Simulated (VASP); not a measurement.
# CrB4 (Immm) in VASP: a series of runs

One crystal, CrB4, is run at these levels: LDA, PBE, PBEsol, RPBE; tasks: relaxation of cell and atoms.

Everything below comes from runs of VASP 6.6.1. Logs are shortened: lines on timing, memory, paths and dates and some standing lists are left out, and cuts for length are marked.

## (1) The structure

The structure is orthorhombic, space group Immm (No. 71). The conventional cell has a = 2.872 Å, b = 4.748 Å, c = 5.486 Å, α = 90.00°, β = 90.00°, γ = 90.00°. Around Cr (site symmetry mmm) lie 12 B at 2.10 to 2.22 Å. Around B (site symmetry m) lie 4 B at 1.71 to 1.85 Å.

## (2) Relaxation of cell and atoms, LDA, collinear spin, ferromagnetic start

Input file INCAR:

```
ALGO     = Normal         # electronic algorithm
EDIFF    = 1E-6           # SCF threshold, eV
EDIFFG   = -0.01          # ionic threshold
ENCUT    = 600            # plane-wave cutoff, eV
IBRION   = 2              # ionic algorithm
ISIF     = 3              # what is computed and relaxed
ISMEAR   = -1             # smearing method
ISPIN    = 2              # spin polarisation
LASPH    = True           # aspherical terms in the spheres
LCHARG   = False          # write CHGCAR
LMAXMIX  = 4              # l up to which the mixer works
LORBIT   = 11             # projections on sites
LREAL    = False          # projectors in reciprocal space
LWAVE    = False          # write WAVECAR
MAGMOM   = 3 0 0 0 0      # initial moments
NELM     = 120            # most SCF steps
NSW      = 40             # ionic steps
PREC     = Accurate       # precision mode
SIGMA    = 0.05           # smearing width, eV
```

Input file KPOINTS:

```
k-points
0
Gamma
  8 8 8
```

Input file POSCAR:

```
CrB4
1.0
   -1.4358500000      2.3741000000      2.7428000000
    1.4358500000     -2.3741000000      2.7428000000
    1.4358500000      2.3741000000     -2.7428000000
Cr B
1 4
Direct
    0.0000000000      0.0000000000      0.0000000000
    0.5374000000      0.3441000000      0.1933000000
    0.4626000000      0.6559000000      0.8067000000
    0.8492000000      0.6559000000      0.1933000000
    0.1508000000      0.3441000000      0.8067000000
```

Potentials or basis: VASP PAW LDA potentials, release 64 (Cr_pv, B).

The run is started by

```sh
> cat potpaw_LDA.64/Cr_pv/POTCAR potpaw_LDA.64/B/POTCAR > POTCAR
> mpirun -np 1 vasp_std > vasp.out
```

OUTCAR:

```text
EDIFF = 1E-6
   EDIFFG = -0.01
   ENCUT = 600
   IBRION = 2
   ISIF = 3
   ISMEAR = -1
   ISPIN = 2
   LASPH = True
   LORBIT = 11
   LREAL = False
   NELM = 120
   NSW = 40
   PREC = Accurate

 ion  position               nearest neighbor table
   1  0.000  0.000  0.000-   2 2.10   4 2.10   5 2.10   3 2.10   2 2.22   3 2.22   3 2.22   4 2.22
                             4 2.22   5 2.22   2 2.22   5 2.22
   2  0.537  0.344  0.193-   4 1.71   5 1.84   3 1.85   3 1.85   1 2.10   1 2.22   1 2.22
   3  0.463  0.656  0.807-   5 1.71   4 1.84   2 1.85   2 1.85   1 2.10   1 2.22   1 2.22
   4  0.849  0.656  0.193-   2 1.71   3 1.84   5 1.85   5 1.85   1 2.10   1 2.22   1 2.22
   5  0.151  0.344  0.807-   3 1.71   2 1.84   4 1.85   4 1.85   1 2.10   1 2.22   1 2.22

  LATTYP: Found a body centered orthorhombic cell.
 ALAT       =     2.8717000000
 B/A-ratio  =     1.6534456942
 C/A-ratio  =     1.9102273914

  Lattice vectors:

 A1 = (  -1.4358500000,   2.3741000000,   2.7428000000)
 A2 = (   1.4358500000,  -2.3741000000,   2.7428000000)
 A3 = (   1.4358500000,   2.3741000000,  -2.7428000000)

Analysis of symmetry for initial positions (statically):
=====================================================================
 Subroutine PRICEL returns:
 Original cell was already a primitive cell.

 Routine SETGRP: Setting up the symmetry group for a
 body centered orthorhombic supercell.

 Subroutine GETGRP returns: Found  8 space group operations
 (whereof  8 operations were pure point group operations)
 out of a pool of  8 trial point group operations.

The static configuration has the point symmetry D_2h.

Analysis of symmetry for dynamics (positions and initial velocities):
=====================================================================
 Subroutine PRICEL returns:
 Original cell was already a primitive cell.

 Routine SETGRP: Setting up the symmetry group for a
 body centered orthorhombic supercell.

 Subroutine GETGRP returns: Found  8 space group operations
 (whereof  8 operations were pure point group operations)
 out of a pool of  8 trial point group operations.

The dynamic configuration has the point symmetry D_2h.

Analysis of structural, dynamic, and magnetic symmetry:
=====================================================================
 Subroutine PRICEL returns:
 Original cell was already a primitive cell.

 Routine SETGRP: Setting up the symmetry group for a
 body centered orthorhombic supercell.

 Subroutine GETGRP returns: Found  8 space group operations
 (whereof  8 operations were pure point group operations)
 out of a pool of  8 trial point group operations.

The overall configuration has the point symmetry D_2h.

 Subroutine INISYM returns: Found  8 space group operations
 (whereof  8 operations are pure point group operations),
 and found     1 'primitive' translations

----------------------------------------------------------------------------------------

                                     Primitive cell

  volume of cell :      37.3992

  direct lattice vectors                    reciprocal lattice vectors
    -1.435850000  2.374100000  2.742800000     0.000000000  0.210606124  0.182295464
     1.435850000 -2.374100000  2.742800000     0.348225790  0.000000000  0.182295464
     1.435850000  2.374100000 -2.742800000     0.348225790  0.210606124  0.000000000

  length of vectors
     3.901405884  3.901405884  3.901405884     0.278543670  0.393055768  0.406959630

  position of ions in fractional coordinates (direct lattice)
     0.000000000  0.000000000  0.000000000
     0.537400000  0.344100000  0.193300000
     0.462600000  0.655900000  0.806700000
     0.849200000  0.655900000  0.193300000
     0.150800000  0.344100000  0.806700000

  ion indices of the primitive-cell ions
   primitive index   ion index
                 1           1
                 2           2
                 3           3
                 4           4
                 5           5

----------------------------------------------------------------------------------------

 KPOINTS: k-points

Automatic generation of k-mesh.
 Grid dimensions read from file:
 generate k-points for:    8    8    8

 Generating k-lattice:

  Cartesian coordinates                     Fractional coordinates (reciprocal lattice)
     0.000000000  0.026325766  0.022786933     0.125000000 -0.000000000  0.000000000
     0.043528224  0.000000000  0.022786933     0.000000000  0.125000000  0.000000000
     0.043528224  0.026325766  0.000000000     0.000000000 -0.000000000  0.125000000

  Length of vectors
     0.034817959  0.049131971  0.050869954

  Shift w.r.t. Gamma in fractional coordinates (k-lattice)
     0.000000000  0.000000000  0.000000000

 Subroutine IBZKPT returns following result:
 ===========================================

 Found     95 irreducible k-points:

 Following reciprocal coordinates:
            Coordinates               Weight
  0.000000  0.000000  0.000000      1.000000
  0.125000 -0.000000  0.000000      4.000000
  0.250000 -0.000000  0.000000      4.000000
  0.375000  0.000000  0.000000      4.000000
  0.500000 -0.000000  0.000000      2.000000
  0.000000  0.125000  0.000000      4.000000
[... 16 lines left out ...]
  0.125000  0.375000  0.000000      8.000000
  0.250000  0.375000  0.000000      8.000000
 [... further k-points ...]
   k-points           NKPTS =     95   k-points in BZ     NKDIM =     95   number of bands    NBANDS=     18
   number of dos      NEDOS =    301   number of ions     NIONS =      5
   total plane-waves  NPLWV =  32768
   dimension x,y,z NGX =    32 NGY =   32 NGZ =   32
   dimension x,y,z NGXF=    64 NGYF=   64 NGZF=   64
   ions per type =               1   4
   NGX,Y,Z   is equivalent  to a cutoff of  13.64, 13.64, 13.64 a.u.
   NGXF,Y,Z  is equivalent  to a cutoff of  27.27, 27.27, 27.27 a.u.
 SYSTEM =  unknown system
   PREC   = accura    normal or accurate (medium, high low for compatibility)
   ISTART =      0    job   : 0-new  1-cont  2-samecut
   ICHARG =      2    charge: 1-file 2-atom 10-const
   ISPIN  =      2    spin polarized calculation?
   LNONCOLLINEAR =      F non collinear calculations
   LSORBIT =      F    spin-orbit coupling
   LASPH  =      T    aspherical Exc in radial PAW
   ENCUT  =  600.0 eV  44.10 Ry    6.64 a.u.   7.79  7.79  7.79*2*pi/ulx,y,z
   NELM   =    120;   NELMIN=  2; NELMDL= -5     # of ELM steps
   EDIFF  = 0.1E-05   stopping-criterion for ELM
   LREAL  =      F    real-space projection
   EDIFFG = -.1E-01   stopping-criterion for IOM
   NSW    =     40    number of steps for IOM
   IBRION =      2    ionic relax: 0-MD 1-quasi-New 2-CG
   NFREE  =      1    steps in history (QN), initial steepest desc. (CG)
   ISIF   =      3    stress and relaxation
   ISYM   =      2    0-nonsym 1-usesym 2-fastsym
   POTIM  = 0.5000    time-step for ionic-motion
   TEBEG  =    0.0;   TEEND  =   0.0 temperature during run
   PSTRESS=    0.0 pullay stress
   NELECT =      24.0000    total number of electrons
   NUPDOWN=      -1.0000    fix difference up-down
   EMIN   =  10.00;   EMAX   =-10.00  energy-range for DOS
   EFERMI =   0.00;   METHOD = LEGACY
   ISMEAR =    -1;   SIGMA  =   0.05  broadening in eV -4-tet -1-fermi 0-gaus
   EFERMI_NEDOS =   21; number of points for ismear=-14 and -15
   IALGO  =     38    algorithm
   IMIX   =      4    mixing-type and parameters
     AMIX     =   0.40;   BMIX     =  1.00
     AMIX_MAG =   1.60;   BMIX_MAG =  1.00
  volume/ion in A,a.u.               =       7.48        50.48
  Fermi-wavevector in a.u.,A,eV,Ry     =   1.412075  2.668435 27.129425  1.993957
  Thomas-Fermi vector in A             =   2.533861
   LORBIT       =     11    0 simple, 1 ext, 2 COOP (PROOUT), +10 PAW based schemes
   GGA     = CA    functional components
   LHFCALC =     F    Hartree Fock is set to
   AEXX    =    0.0000 exact exchange contribution
   IVDW    =     0    specifies the selected vdW correction
   LEPSILON=     F    determine dielectric tensor
   LRPA    =     F    only Hartree local field effects (RPA)
 conjugate gradient relaxation of ions
 spin polarized calculation
  energy-cutoff  :      600.00
  volume of cell :       37.40
 maximum number of plane-waves:      1262
   NGX = 15   NGY = 15   NGZ = 15

--------------------------------------- Ionic step        1  -------------------------------------------

 number of electron      23.9999999 magnetization       0.0008281

 number of electron      23.9999999 magnetization      -0.0000748

 Free energy of the ion-electron system (eV)
  ---------------------------------------------------
  ext. energy  EPLUGINS =         0.00000000
  ---------------------------------------------------
  free energy    TOTEN  =       -42.15138522 eV

  energy without entropy =      -42.14613077  energy(sigma->0) =      -42.14875800

------------------------ aborting loop because EDIFF is reached ----------------------------------------

  FORCE on cell =-STRESS in cart. coord.  units (eV):
  Direction    XX          YY          ZZ          XY          YZ          ZX
  --------------------------------------------------------------------------------------
  -------------------------------------------------------------------------------------
  Total       -3.7339319     -2.7549431     -2.8295692     -0.0000000      0.0000000      0.0000000
  in kB     -159.9612392   -118.0214643   -121.2184378     -0.0000000      0.0000000      0.0000000
  external PRESSURE =    -133.0670471 kB  Pullay stress =       0.0000000 kB
[... 272 lines left out ...]
--------------------------------------- Ionic step        8  -------------------------------------------

 number of electron      24.0000001 magnetization      -0.0000002

 number of electron      24.0000001 magnetization       0.0000001

 Free energy of the ion-electron system (eV)
  ---------------------------------------------------
  ext. energy  EPLUGINS =         0.00000000
  ---------------------------------------------------
  free energy    TOTEN  =       -42.24461732 eV

  energy without entropy =      -42.23930342  energy(sigma->0) =      -42.24196037

 E-fermi :   9.1328     XC(G=0): -13.0799

 val. band max:        9.1209177364   @ k =   0.5000   0.5000   0.5000
 cond. band min:       9.1407904926   @ k =   0.5000  -0.2500   0.2500
 fundamental gap:      0.0198727562
 Fermi energy:         9.1327517617

 spin component 1

 k-point     1 :       0.0000    0.0000    0.0000
  band No.  band energies     occupation
      1     -33.5446      1.00000
      2     -33.5401      1.00000
      3     -33.5000      1.00000
      4      -5.5780      1.00000
      5       0.9234      1.00000
      6       3.2500      1.00000
[... 10 lines left out ...]
     17      14.0660      0.00000
     18      14.3214      0.00000
[... 468 lines left out ...]
      4      -1.8121      1.00000
      5      -0.3320      1.00000
      6       0.9172      1.00000
[... 10 lines left out ...]
     17      14.8145      0.00000
     18      15.9092      0.00000

 [... further k-points ...]

 spin component 2

 k-point     1 :       0.0000    0.0000    0.0000
  band No.  band energies     occupation
      1     -33.5446      1.00000
      2     -33.5401      1.00000
      3     -33.5000      1.00000
      4      -5.5780      1.00000
      5       0.9234      1.00000
      6       3.2500      1.00000
[... 10 lines left out ...]
     17      14.0660      0.00000
     18      14.3214      0.00000
[... 515 lines left out ...]
  FREE ENERGIE OF THE ION-ELECTRON SYSTEM (eV)
  ---------------------------------------------------
  free  energy   TOTEN  =       -42.2446173203 eV

  energy  without entropy=      -42.2393034209  energy(sigma->0) =      -42.24196037

 reached required accuracy - stopping structural energy minimisation

 total charge

# of ion       s       p       d       tot
------------------------------------------
    1        0.365   6.556   4.630  11.552
    2        0.696   1.312   0.000   2.008
    3        0.696   1.312   0.000   2.008
    4        0.696   1.312   0.000   2.008
    5        0.696   1.312   0.000   2.008
--------------------------------------------------
tot          3.149  11.806   4.630  19.584

 magnetization (x)

# of ion       s       p       d       tot
------------------------------------------
    1       -0.000  -0.000  -0.000  -0.000
    2       -0.000   0.000   0.000   0.000
    3       -0.000   0.000   0.000   0.000
    4       -0.000   0.000   0.000   0.000
    5       -0.000   0.000   0.000   0.000
--------------------------------------------------
tot         -0.000   0.000  -0.000  -0.000
```

It took 19 min on 1 thread of AMD EPYC, shared host; peak memory 0.22 GiB.

Results:

```yaml
Free_energy: -42.2446 eV
Relaxed_volume: 7.13 Å³/atom
Relaxed_cell: a = 3.847 Å, b = 3.847 Å, c = 3.847 Å, α = 137.21°, β = 105.11°, γ = 90.32°
Space_group_after_relaxing_to_0.05_Å: Immm (No. 71)
Energy_gained_by_relaxing: 18.6 meV/atom
Ionic_steps: 8
Pressure_after_relaxing: 0.0 GPa
Largest_force_after_relaxing: 0.004 eV/Å
Band_gap_on_the_k_mesh: none (metal or under the smearing width)
Net_moment: 0.00 μB per cell
Valence_electrons_inside_the_program's_atomic_spheres: Cr 11.55; B 2.01
```

Forces on the atoms (eV/Å):
```
Cr   0.000  0.000  0.000
B    0.000  0.003 -0.002
B    0.000 -0.003  0.002
B    0.000  0.003  0.002
B    0.000 -0.003 -0.002
```

Step by step:
```tsv
step	energy change (eV)	largest force (eV/Å)	pressure (GPa)	volume (Å³)
1	0.0000	0.4635	-13.31	37.40
2	-0.0166	0.3896	15.10	34.14
3	-0.0898	0.1300	0.45	35.63
4	-0.0898	0.1259	0.78	35.59
5	-0.0919	0.0915	-0.14	35.62
6	-0.0930	0.0608	0.12	35.61
7	-0.0932	0.0321	-0.07	35.63
8	-0.0932	0.0039	0.03	35.63
```

Final structure:
```yaml
crystal:
  lattice:
    - [-1.40350, 2.33917, 2.71283]
    - [1.40350, -2.33917, 2.71283]
    - [1.40350, 2.33917, -2.71283]
  atoms:
    - { symbol: Cr, position: [0.00000, 0.00000, 0.00000] }
    - { symbol: B, position: [0.53832, 0.34251, 0.19581] }
    - { symbol: B, position: [0.46168, 0.65749, 0.80419] }
    - { symbol: B, position: [0.85330, 0.65749, 0.19581] }
    - { symbol: B, position: [0.14670, 0.34251, 0.80419] }
```

Caveat: the starting moments collapsed, and a magnetic state may lie lower.

## (3) Relaxation of cell and atoms, PBE, collinear spin, ferromagnetic start

Changes to INCAR since step 2:

```diff
@@ -4,2 +4,3 @@
 ENCUT    = 600            # plane-wave cutoff, eV
+GGA      = PE             # functional
 IBRION   = 2              # ionic algorithm
```

KPOINTS is that of step 2.

POSCAR is that of step 2.

Potentials or basis: VASP PAW PBE potentials, release 64 (Cr_pv, B).

The run is started by

```sh
> cat potpaw_PBE.64/Cr_pv/POTCAR potpaw_PBE.64/B/POTCAR > POTCAR
> mpirun -np 1 vasp_std > vasp.out
```

Run time: 16 min. Hardware: 1 thread of AMD EPYC, shared host; peak memory 0.26 GiB.

It converged, with:

```yaml
Free_energy: -37.8804 eV
Relaxed_volume: 7.42 Å³/atom
Relaxed_cell: a = 3.897 Å, b = 3.897 Å, c = 3.897 Å, α = 137.11°, β = 104.94°, γ = 90.54°
Space_group_after_relaxing_to_0.05_Å: Immm (No. 71)
Energy_gained_by_relaxing: 3.4 meV/atom
Ionic_steps: 7
Pressure_after_relaxing: -0.1 GPa
Largest_force_after_relaxing: 0.005 eV/Å
Band_gap_on_the_k_mesh: none (metal or under the smearing width)
Net_moment: 0.00 μB per cell
Valence_electrons_inside_the_program's_atomic_spheres: Cr 11.41; B 1.96
```

Forces in eV/Å, atoms in the order of the input:
```
Cr   0.000  0.000  0.000
B    0.000  0.002 -0.005
B    0.000 -0.002  0.005
B    0.000  0.002  0.005
B    0.000 -0.002 -0.005
```

Stress tensor (GPa, compression positive):
```
 0.11  0.00  0.00
 0.00 -0.20  0.00
 0.00  0.00 -0.18
```

The path:
```csv
step,energy change (eV),largest force (eV/Å),pressure (GPa),volume (Å³)
1,0.0000,0.4256,-2.04,37.40
2,-0.0100,0.2921,1.42,36.88
3,-0.0162,0.0951,-0.03,37.08
4,-0.0169,0.0200,0.30,37.05
5,-0.0170,0.0131,0.24,37.06
6,-0.0170,0.0050,-0.21,37.11
7,-0.0170,0.0052,-0.09,37.10
```

Final structure:
```cif
data_structure
_symmetry_space_group_name_H-M 'P 1'
_symmetry_Int_Tables_number 1
_cell_length_a 3.8968
_cell_length_b 3.8968
_cell_length_c 3.8968
_cell_angle_alpha 137.111
_cell_angle_beta 104.943
_cell_angle_gamma 90.542
_cell_volume 37.10
loop_
_atom_site_label
_atom_site_type_symbol
_atom_site_fract_x
_atom_site_fract_y
_atom_site_fract_z
_atom_site_occupancy
Cr1 Cr 0.00000 0.00000 0.00000 1
B1 B 0.53782 0.34231 0.19551 1
B2 B 0.46218 0.65769 0.80449 1
B3 B 0.85321 0.65769 0.19551 1
B4 B 0.14679 0.34231 0.80449 1
```

Levels at points of the mesh, in eV from the Fermi level:
Spin up:
```tsv
k point	band 10	band 11	band 12	band 13	band 14	band 15
(0.00, 0.00, 0.00)	-2.61	-2.37	-0.76	3.20	3.95	4.35
(0.50, 0.00, 0.00)	-2.78	-2.02	-0.18	0.14	2.64	3.63
(0.00, 0.50, 0.00)	-4.10	-3.61	-1.89	1.51	2.92	2.92
(0.50, 0.50, 0.00)	-4.36	-1.78	-0.46	0.86	1.58	2.82
(0.50, 0.50, 0.50)	-1.77	-0.70	0.04	0.04	0.71	2.78
```
Spin down:
| k point | band 10 | band 11 | band 12 | band 13 | band 14 | band 15 |
| --- | --- | --- | --- | --- | --- | --- |
| (0.00, 0.00, 0.00) | -2.61 | -2.37 | -0.76 | 3.20 | 3.95 | 4.35 |
| (0.50, 0.00, 0.00) | -2.78 | -2.02 | -0.18 | 0.14 | 2.64 | 3.63 |
| (0.00, 0.50, 0.00) | -4.10 | -3.61 | -1.89 | 1.51 | 2.92 | 2.92 |
| (0.50, 0.50, 0.00) | -4.36 | -1.78 | -0.46 | 0.86 | 1.58 | 2.82 |
| (0.50, 0.50, 0.50) | -1.77 | -0.70 | 0.04 | 0.04 | 0.71 | 2.78 |

Caveat: the starting moments collapsed, and a magnetic state may lie lower.

(Part 1 of 2 ends here.)
